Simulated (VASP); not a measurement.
# Hf7MgO15 (a cell with a defect) in VASP: relaxation of the atoms with PBE

Aim: the relaxation of the atoms of Hf7MgO15 (a cell with a defect) with PBE.

Everything below comes from runs of VASP 6.6.1. Logs are shortened: lines on timing, memory, paths and dates and some standing lists are left out, and cuts for length are marked.

## 1. The cell of the first run

The cell holds a defect, 23 atoms: a = 7.192 Å, b = 7.352 Å, c = 7.330 Å, α = 58.66°, β = 60.82°, γ = 60.52°.

## 2. Relaxation of the atoms, PBE

INCAR

```
ALGO     = Normal         # electronic algorithm
EDIFF    = 1E-7           # SCF threshold, eV
EDIFFG   = -0.03          # ionic threshold
ENCUT    = 520            # plane-wave cutoff, eV
GGA      = PE             # functional
GGA_COMPAT= False        
IBRION   = 2              # ionic algorithm
ISIF     = 2              # what is computed and relaxed
ISMEAR   = 0              # smearing method
LASPH    = True           # aspherical terms in the spheres
LCHARG   = False          # write CHGCAR
LREAL    = False          # projectors in reciprocal space
LWAVE    = False          # write WAVECAR
NELM     = 120            # most SCF steps
NELMIN   = 4            
NSW      = 100            # ionic steps
PREC     = Accurate       # precision mode
SIGMA    = 0.01           # smearing width, eV
```

KPOINTS

```
Automatic mesh
0
Gamma
  1 1 1
  0.25 0.25 0.25
```

POSCAR

```
Hf7MgO15
1.0
    0.0000000000      5.0697034800      5.1017273300
    5.2943205200      0.0000000000      5.1017273300
    5.2943205200      5.0697034800      0.0000000000
Hf Mg O
7 1 15
Direct
    0.2368629000      0.0031512100      0.0294327900
    0.2694469100      0.4705672100      0.9968487900
    0.7694469100      0.9705672100      0.4968487900
    0.2205672100      0.0194469100      0.5131371000
    0.7205672100      0.5194469100      0.0131371000
    0.2531512100      0.4868629000      0.4805530900
    0.7531512100      0.9868629000      0.9805530900
    0.7368629000      0.5031512100      0.5294327900
    0.0426738800      0.3404727000      0.0249533900
    0.5426738800      0.8404727000      0.5249533900
    0.4080999800      0.4750466100      0.6595273000
    0.9080999800      0.9750466100      0.1595273000
    0.1116944200      0.3781448800      0.3510956400
    0.6116944200      0.8781448800      0.8510956400
    0.3409349400      0.6489043600      0.1218551200
    0.8409349400      0.1489043600      0.6218551200
    0.1281448800      0.8616944200      0.4090650600
    0.6281448800      0.3616944200      0.9090650600
    0.3989043600      0.0909349400      0.1383055800
    0.8989043600      0.5909349400      0.6383055800
    0.2250466100      0.1580999800      0.7073261200
    0.0904727000      0.7926738800      0.8419000200
    0.5904727000      0.2926738800      0.3419000200
```

Potentials or basis: VASP PAW PBE potentials, release 64 (Hf_pv, Mg, O).

Run with:

```sh
> cat potpaw_PBE.64/Hf_pv/POTCAR potpaw_PBE.64/Mg/POTCAR potpaw_PBE.64/O/POTCAR > POTCAR
> mpirun -np 1 vasp_std > vasp.out
```

OUTCAR:

```text
EDIFF = 1E-7
   EDIFFG = -0.03
   ENCUT = 520
   GGA = PE
   IBRION = 2
   ISIF = 2
   ISMEAR = 0
   LASPH = True
   LREAL = False
   NELM = 120
   NELMIN = 4
   NSW = 100
   PREC = Accurate

 ion  position               nearest neighbor table
   1  0.237  0.003  0.029-  21 2.05  15 2.13  19 2.14  12 2.15   9 2.16  17 2.26  14 2.28   3 3.44
                             2 3.44   7 3.50   6 3.50   5 3.55   4 3.55   6 3.73   7 3.73   4 3.78
   2  0.269  0.471  0.997-  22 2.05  13 2.13  18 2.14   9 2.15  11 2.16  19 2.26  15 2.28   8 3.44
                             1 3.44   4 3.50   5 3.50   6 3.55   7 3.55   4 3.73   5 3.73   7 3.78
   3  0.769  0.971  0.497-  23 2.05  14 2.13  17 2.14  10 2.15  12 2.16  20 2.26  16 2.28   1 3.44
                             8 3.44   5 3.50   4 3.50   7 3.55   6 3.55   5 3.73   4 3.73   6 3.78
   4  0.221  0.019  0.513-  10 2.05  17 2.13  13 2.14  22 2.15  21 2.16  16 2.26  19 2.28   6 3.44
                             7 3.44   3 3.50   2 3.50   8 3.55   1 3.55   3 3.73   2 3.73   1 3.78
   5  0.721  0.519  0.013-   9 2.05  18 2.13  14 2.14  23 2.15  15 2.26  20 2.28   7 3.44   6 3.44
                             2 3.50   3 3.50   1 3.55   8 3.55   2 3.73   3 3.73   1 3.78
   6  0.253  0.487  0.481-  11 2.05  20 2.13  15 2.14  21 2.15  23 2.16  13 2.26  17 2.28   4 3.44
                             5 3.44   1 3.50   8 3.50   2 3.55   3 3.55   1 3.73   8 3.73   3 3.78
   7  0.753  0.987  0.981-  12 2.05  19 2.13  16 2.14  22 2.16  14 2.26  18 2.28   5 3.44   4 3.44
                             8 3.50   1 3.50   3 3.55   2 3.55   1 3.73   8 3.73   2 3.78   3 3.78
   8  0.737  0.503  0.529-  16 2.13  20 2.14  11 2.15  10 2.16  18 2.26  13 2.28   2 3.44   3 3.44
                             6 3.50   7 3.50   4 3.55   5 3.55   7 3.73   6 3.73
   9  0.043  0.340  0.025-   5 2.05   2 2.15   1 2.16
  10  0.543  0.840  0.525-   4 2.05   3 2.15   8 2.16
  11  0.408  0.475  0.660-   6 2.05   8 2.15   2 2.16
  12  0.908  0.975  0.160-   7 2.05   1 2.15   3 2.16
  13  0.112  0.378  0.351-   2 2.13   4 2.14   6 2.26   8 2.28
  14  0.612  0.878  0.851-   3 2.13   5 2.14   7 2.26   1 2.28
  15  0.341  0.649  0.122-   1 2.13   6 2.14   5 2.26   2 2.28
  16  0.841  0.149  0.622-   8 2.13   7 2.14   4 2.26   3 2.28
  17  0.128  0.862  0.409-   4 2.13   3 2.14   1 2.26   6 2.28
  18  0.628  0.362  0.909-   5 2.13   2 2.14   8 2.26   7 2.28
  19  0.399  0.091  0.138-   7 2.13   1 2.14   2 2.26   4 2.28
  20  0.899  0.591  0.638-   6 2.13   8 2.14   3 2.26   5 2.28
  21  0.225  0.158  0.707-   1 2.05   6 2.15   4 2.16
  22  0.090  0.793  0.842-   2 2.05   4 2.15   7 2.16
  23  0.590  0.293  0.342-   3 2.05   5 2.15   6 2.16

  LATTYP: Found a face centered orthorhombic cell.
 ALAT       =    10.1394069600
 B/A-ratio  =     1.0063167107
 C/A-ratio  =     1.0443057549

  Lattice vectors:

 A1 = (  -5.2943205200,   0.0000000000,  -5.1017273300)
 A2 = (  -5.2943205200,   5.0697034800,   0.0000000000)
 A3 = (   0.0000000000,   5.0697034800,  -5.1017273300)

Analysis of symmetry for initial positions (statically):
=====================================================================
 Subroutine PRICEL returns:
 Original cell was already a primitive cell.

 Routine SETGRP: Setting up the symmetry group for a
 face centered orthorhombic supercell.

 Subroutine GETGRP returns: Found  1 space group operations
 (whereof  1 operations were pure point group operations)
 out of a pool of  8 trial point group operations.

The static configuration has the point symmetry C_1 .

Analysis of symmetry for dynamics (positions and initial velocities):
=====================================================================
 Subroutine PRICEL returns:
 Original cell was already a primitive cell.

 Routine SETGRP: Setting up the symmetry group for a
 face centered orthorhombic supercell.

 Subroutine GETGRP returns: Found  1 space group operations
 (whereof  1 operations were pure point group operations)
 out of a pool of  8 trial point group operations.

The dynamic configuration has the point symmetry C_1 .

 Subroutine INISYM returns: Found  1 space group operations
 (whereof  1 operations are pure point group operations),
 and found     1 'primitive' translations

----------------------------------------------------------------------------------------

                                     Primitive cell

  volume of cell :     273.8672

  direct lattice vectors                    reciprocal lattice vectors
     0.000000000  5.069703480  5.101727330    -0.094440825  0.098625097  0.098006022
     5.294320520  0.000000000  5.101727330     0.094440825 -0.098625097  0.098006022
     5.294320520  5.069703480  0.000000000     0.094440825  0.098625097 -0.098006022

  length of vectors
     7.192323347  7.352377270  7.330192572     0.168080813  0.168080813  0.168080813

[... 63 lines left out ...]
     0.094440825 -0.098625097  0.098006022    -0.000000000  1.000000000  0.000000000
     0.094440825  0.098625097 -0.098006022     0.000000000  0.000000000  1.000000000

  Length of vectors
     0.168080813  0.168080813  0.168080813

  Shift w.r.t. Gamma in fractional coordinates (k-lattice)
     0.250000000  0.250000000  0.250000000

 Subroutine IBZKPT returns following result:
 ===========================================

 Found      4 irreducible k-points:

 Following reciprocal coordinates:
            Coordinates               Weight
  0.250000  0.250000  0.250000      2.000000
  0.000000 -0.250000 -0.000000      2.000000
  0.000000 -0.000000 -0.250000      2.000000
 -0.250000  0.000000  0.000000      2.000000
   k-points           NKPTS =      4   k-points in BZ     NKDIM =      4   number of bands    NBANDS=     97
   number of dos      NEDOS =    301   number of ions     NIONS =     23
   total plane-waves  NPLWV = 169344
   dimension x,y,z NGX =    54 NGY =   56 NGZ =   56
   dimension x,y,z NGXF=   108 NGYF=  112 NGZF=  112
   ions per type =               7   1  15
   NGX,Y,Z   is equivalent  to a cutoff of  12.48, 12.66, 12.70 a.u.
   NGXF,Y,Z  is equivalent  to a cutoff of  24.96, 25.32, 25.40 a.u.
 SYSTEM =  unknown system
   PREC   = accura    normal or accurate (medium, high low for compatibility)
   ISTART =      0    job   : 0-new  1-cont  2-samecut
   ICHARG =      2    charge: 1-file 2-atom 10-const
   ISPIN  =      1    spin polarized calculation?
   LNONCOLLINEAR =      F non collinear calculations
   LSORBIT =      F    spin-orbit coupling
   LASPH  =      T    aspherical Exc in radial PAW
   ENCUT  =  520.0 eV  38.22 Ry    6.18 a.u.  13.37 13.67 13.63*2*pi/ulx,y,z
   NELM   =    120;   NELMIN=  4; NELMDL= -5     # of ELM steps
   EDIFF  = 0.1E-06   stopping-criterion for ELM
   LREAL  =      F    real-space projection
   EDIFFG = -.3E-01   stopping-criterion for IOM
   NSW    =    100    number of steps for IOM
   IBRION =      2    ionic relax: 0-MD 1-quasi-New 2-CG
   NFREE  =      1    steps in history (QN), initial steepest desc. (CG)
   ISIF   =      2    stress and relaxation
   ISYM   =      2    0-nonsym 1-usesym 2-fastsym
   POTIM  = 0.5000    time-step for ionic-motion
   TEBEG  =    0.0;   TEEND  =   0.0 temperature during run
   PSTRESS=    0.0 pullay stress
   NELECT =     162.0000    total number of electrons
   NUPDOWN=      -1.0000    fix difference up-down
   EMIN   =  10.00;   EMAX   =-10.00  energy-range for DOS
   EFERMI =   0.00;   METHOD = LEGACY
   ISMEAR =     0;   SIGMA  =   0.01  broadening in eV -4-tet -1-fermi 0-gaus
   EFERMI_NEDOS =   21; number of points for ismear=-14 and -15
   IALGO  =     38    algorithm
   IMIX   =      4    mixing-type and parameters
     AMIX     =   0.40;   BMIX     =  1.00
     AMIX_MAG =   1.60;   BMIX_MAG =  1.00
  volume/ion in A,a.u.               =      11.91        80.35
  Fermi-wavevector in a.u.,A,eV,Ry     =   1.374252  2.596960 25.695549  1.888570
  Thomas-Fermi vector in A             =   2.499696
   LORBIT       =      0    0 simple, 1 ext, 2 COOP (PROOUT), +10 PAW based schemes
   GGA     = PE    functional components
   LHFCALC =     F    Hartree Fock is set to
   AEXX    =    0.0000 exact exchange contribution
   IVDW    =     0    specifies the selected vdW correction
   LEPSILON=     F    determine dielectric tensor
   LRPA    =     F    only Hartree local field effects (RPA)
 conjugate gradient relaxation of ions
 non-spin polarized calculation
 Gauss-broadening in eV      SIGMA  =   0.01
  energy-cutoff  :      520.00
  volume of cell :      273.87
 maximum number of plane-waves:      7389
 NGX is ok and might be reduce to    54
   NGX = 27   NGY = 27   NGZ = 27

--------------------------------------- Ionic step        1  -------------------------------------------

 number of electron     162.0000017 magnetization

 Free energy of the ion-electron system (eV)
  ---------------------------------------------------
  ext. energy  EPLUGINS =         0.00000000
  ---------------------------------------------------
  free energy    TOTEN  =      -220.44624771 eV

  energy without entropy =     -220.44624771  energy(sigma->0) =     -220.44624771

------------------------ aborting loop because EDIFF is reached ----------------------------------------

  FORCE on cell =-STRESS in cart. coord.  units (eV):
  Direction    XX          YY          ZZ          XY          YZ          ZX
  --------------------------------------------------------------------------------------
  -------------------------------------------------------------------------------------
  Total      -10.7986771     -9.5604236     -6.0697407     -0.6019959     -0.7360332      1.9473811
  in kB      -63.1743974    -55.9303699    -35.5091842     -3.5217948     -4.3059397     11.3925650
  external PRESSURE =     -51.5379838 kB  Pullay stress =       0.0000000 kB
[... 152 lines left out ...]
  FREE ENERGIE OF THE ION-ELECTRON SYSTEM (eV)
  ---------------------------------------------------
  free  energy   TOTEN  =      -222.0816446444 eV

  energy  without entropy=     -222.0816446444  energy(sigma->0) =     -222.08164464

[... ionic steps 4 to 29 ...]

--------------------------------------- Ionic step       30  -------------------------------------------

 number of electron     161.9999997 magnetization

------------------------ aborting loop because EDIFF is reached ----------------------------------------
[... 109 lines left out ...]
--------------------------------------- Ionic step       32  -------------------------------------------

 number of electron     161.9999998 magnetization

 Free energy of the ion-electron system (eV)
  ---------------------------------------------------
  ext. energy  EPLUGINS =         0.00000000
  ---------------------------------------------------
  free energy    TOTEN  =      -222.61433607 eV

  energy without entropy =     -222.61433607  energy(sigma->0) =     -222.61433607

 E-fermi :   2.9080     XC(G=0): -11.1153

 val. band max:        2.8547863560   @ k =   0.0000  -0.0000  -0.2500
 cond. band min:       6.4697646690   @ k =   0.0000  -0.2500  -0.0000
 fundamental gap:      3.6149783131
 Fermi energy:         2.9080079828

 k-point     1 :       0.2500    0.2500    0.2500
  band No.  band energies     occupation
      1     -26.8509      2.00000
      2     -26.8098      2.00000
      3     -26.7499      2.00000
      4     -26.7336      2.00000
      5     -26.7065      2.00000
      6     -26.6834      2.00000
[... 373 lines left out ...]
     92       8.6054      0.00000
     93       8.6992      0.00000
 [bands above 93 left out]

------------------------ aborting loop because EDIFF is reached ----------------------------------------

  FORCE on cell =-STRESS in cart. coord.  units (eV):
  Direction    XX          YY          ZZ          XY          YZ          ZX
  --------------------------------------------------------------------------------------
  -------------------------------------------------------------------------------------
  Total       -2.2070066     -3.7394241      0.2368187      1.9556899      0.0431347      0.2823172
  in kB      -12.9114253    -21.8763709      1.3854360     11.4411726      0.2523467      1.6516116
  external PRESSURE =     -11.1341200 kB  Pullay stress =       0.0000000 kB
[... 38 lines left out ...]
  FREE ENERGIE OF THE ION-ELECTRON SYSTEM (eV)
  ---------------------------------------------------
  free  energy   TOTEN  =      -222.6143360732 eV

  energy  without entropy=     -222.6143360732  energy(sigma->0) =     -222.61433607

 reached required accuracy - stopping structural energy minimisation
```

It took 75 min on 1 thread of Oxide Virtual Turin-like, shared host; peak memory 0.46 GiB.

What came out:

```
Free energy                  : -222.6143 eV
Energy gained by relaxing    : 94.3 meV/atom
Ionic steps                  : 32
Pressure after relaxing      : -1.1 GPa
Largest force after relaxing : 0.030 eV/Å
Band gap on the k mesh       : 3.62 eV
```

Forces in eV/Å, atoms in the order of the input:
```
Hf   0.009  0.016 -0.017
Hf   0.002  0.030  0.002
Hf   0.006  0.003  0.013
Hf  -0.007 -0.005  0.005
Hf  -0.005  0.007 -0.025
Hf  -0.012 -0.007  0.016
Hf   0.005 -0.014  0.006
Mg  -0.007 -0.002 -0.007
O    0.000 -0.007 -0.003
O    0.005 -0.001  0.002
O    0.007 -0.008  0.013
O   -0.001 -0.006  0.010
O   -0.004  0.000 -0.003
O    0.004  0.010  0.000
O    0.004 -0.006 -0.012
O    0.006  0.000 -0.011
O    0.004 -0.008  0.005
O   -0.003  0.006 -0.009
O   -0.010  0.004 -0.008
O    0.006  0.004 -0.001
O   -0.015  0.007  0.007
O    0.007 -0.014  0.011
O   -0.003 -0.008  0.005
```

The path:
```tsv
step	energy change (eV)	largest force (eV/Å)	pressure (GPa)
1	0.0000	5.0101	-5.15
2	-1.4224	3.6840	-1.84
3	-1.6354	1.4285	-3.12
4	-1.9047	0.8252	-2.93
5	-1.9178	1.1578	-2.78
6	-2.0382	0.5347	-2.59
7	-2.0382	0.5429	-2.58
8	-2.0884	0.2765	-2.25
9	-2.0903	0.3333	-2.15
10	-2.1187	0.2423	-2.07
11	-2.1203	0.3212	-2.04
12	-2.1376	0.1437	-1.97
13	-2.1388	0.1842	-1.93
14	-2.1479	0.1423	-1.95
15	-2.1479	0.1441	-1.95
16	-2.1531	0.1176	-1.96
17	-2.1531	0.1161	-1.96
18	-2.1570	0.0718	-1.89
19	-2.1577	0.1069	-1.85
20	-2.1608	0.0579	-1.74
21	-2.1611	0.0852	-1.69
22	-2.1630	0.0497	-1.57
23	-2.1631	0.0732	-1.54
24	-2.1648	0.0475	-1.45
25	-2.1649	0.0704	-1.41
26	-2.1663	0.0498	-1.31
27	-2.1663	0.0570	-1.29
28	-2.1672	0.0462	-1.20
29	-2.1672	0.0473	-1.19
30	-2.1678	0.0356	-1.14
31	-2.1678	0.0363	-1.14
32	-2.1681	0.0298	-1.11
```

Final structure:
```yaml
crystal:
  lattice:
    - [0.00000, 5.06970, 5.10173]
    - [5.29432, 0.00000, 5.10173]
    - [5.29432, 5.06970, 0.00000]
  atoms:
    - { symbol: Hf, position: [0.23351, 0.00408, 0.03160] }
    - { symbol: Hf, position: [0.25889, 0.47877, 0.99064] }
    - { symbol: Hf, position: [0.76922, 0.97174, 0.49270] }
    - { symbol: Hf, position: [0.22656, 0.02145, 0.50350] }
    - { symbol: Hf, position: [0.72243, 0.50838, 0.99262] }
    - { symbol: Hf, position: [0.24903, 0.48908, 0.47573] }
    - { symbol: Hf, position: [0.75569, 0.02415, 0.94561] }
    - { symbol: Mg, position: [0.70732, 0.49883, 0.57066] }
    - { symbol: O, position: [0.02201, 0.35004, 0.05221] }
    - { symbol: O, position: [0.54786, 0.84097, 0.51482] }
    - { symbol: O, position: [0.38794, 0.46555, 0.67250] }
    - { symbol: O, position: [0.90194, 0.98538, 0.15493] }
    - { symbol: O, position: [0.15412, 0.36112, 0.33876] }
    - { symbol: O, position: [0.64474, 0.85492, 0.87128] }
    - { symbol: O, position: [0.34900, 0.65842, 0.11205] }
    - { symbol: O, position: [0.84668, 0.16228, 0.60856] }
    - { symbol: O, position: [0.12170, 0.86208, 0.41059] }
    - { symbol: O, position: [0.61483, 0.36131, 0.91424] }
    - { symbol: O, position: [0.40907, 0.07184, 0.13531] }
    - { symbol: O, position: [0.90276, 0.57812, 0.64481] }
    - { symbol: O, position: [0.22902, 0.14849, 0.71398] }
    - { symbol: O, position: [0.07556, 0.79575, 0.85502] }
    - { symbol: O, position: [0.59707, 0.30113, 0.33856] }
```

Caveat: spin-orbit coupling is left out, which moves the levels of the heavy elements.
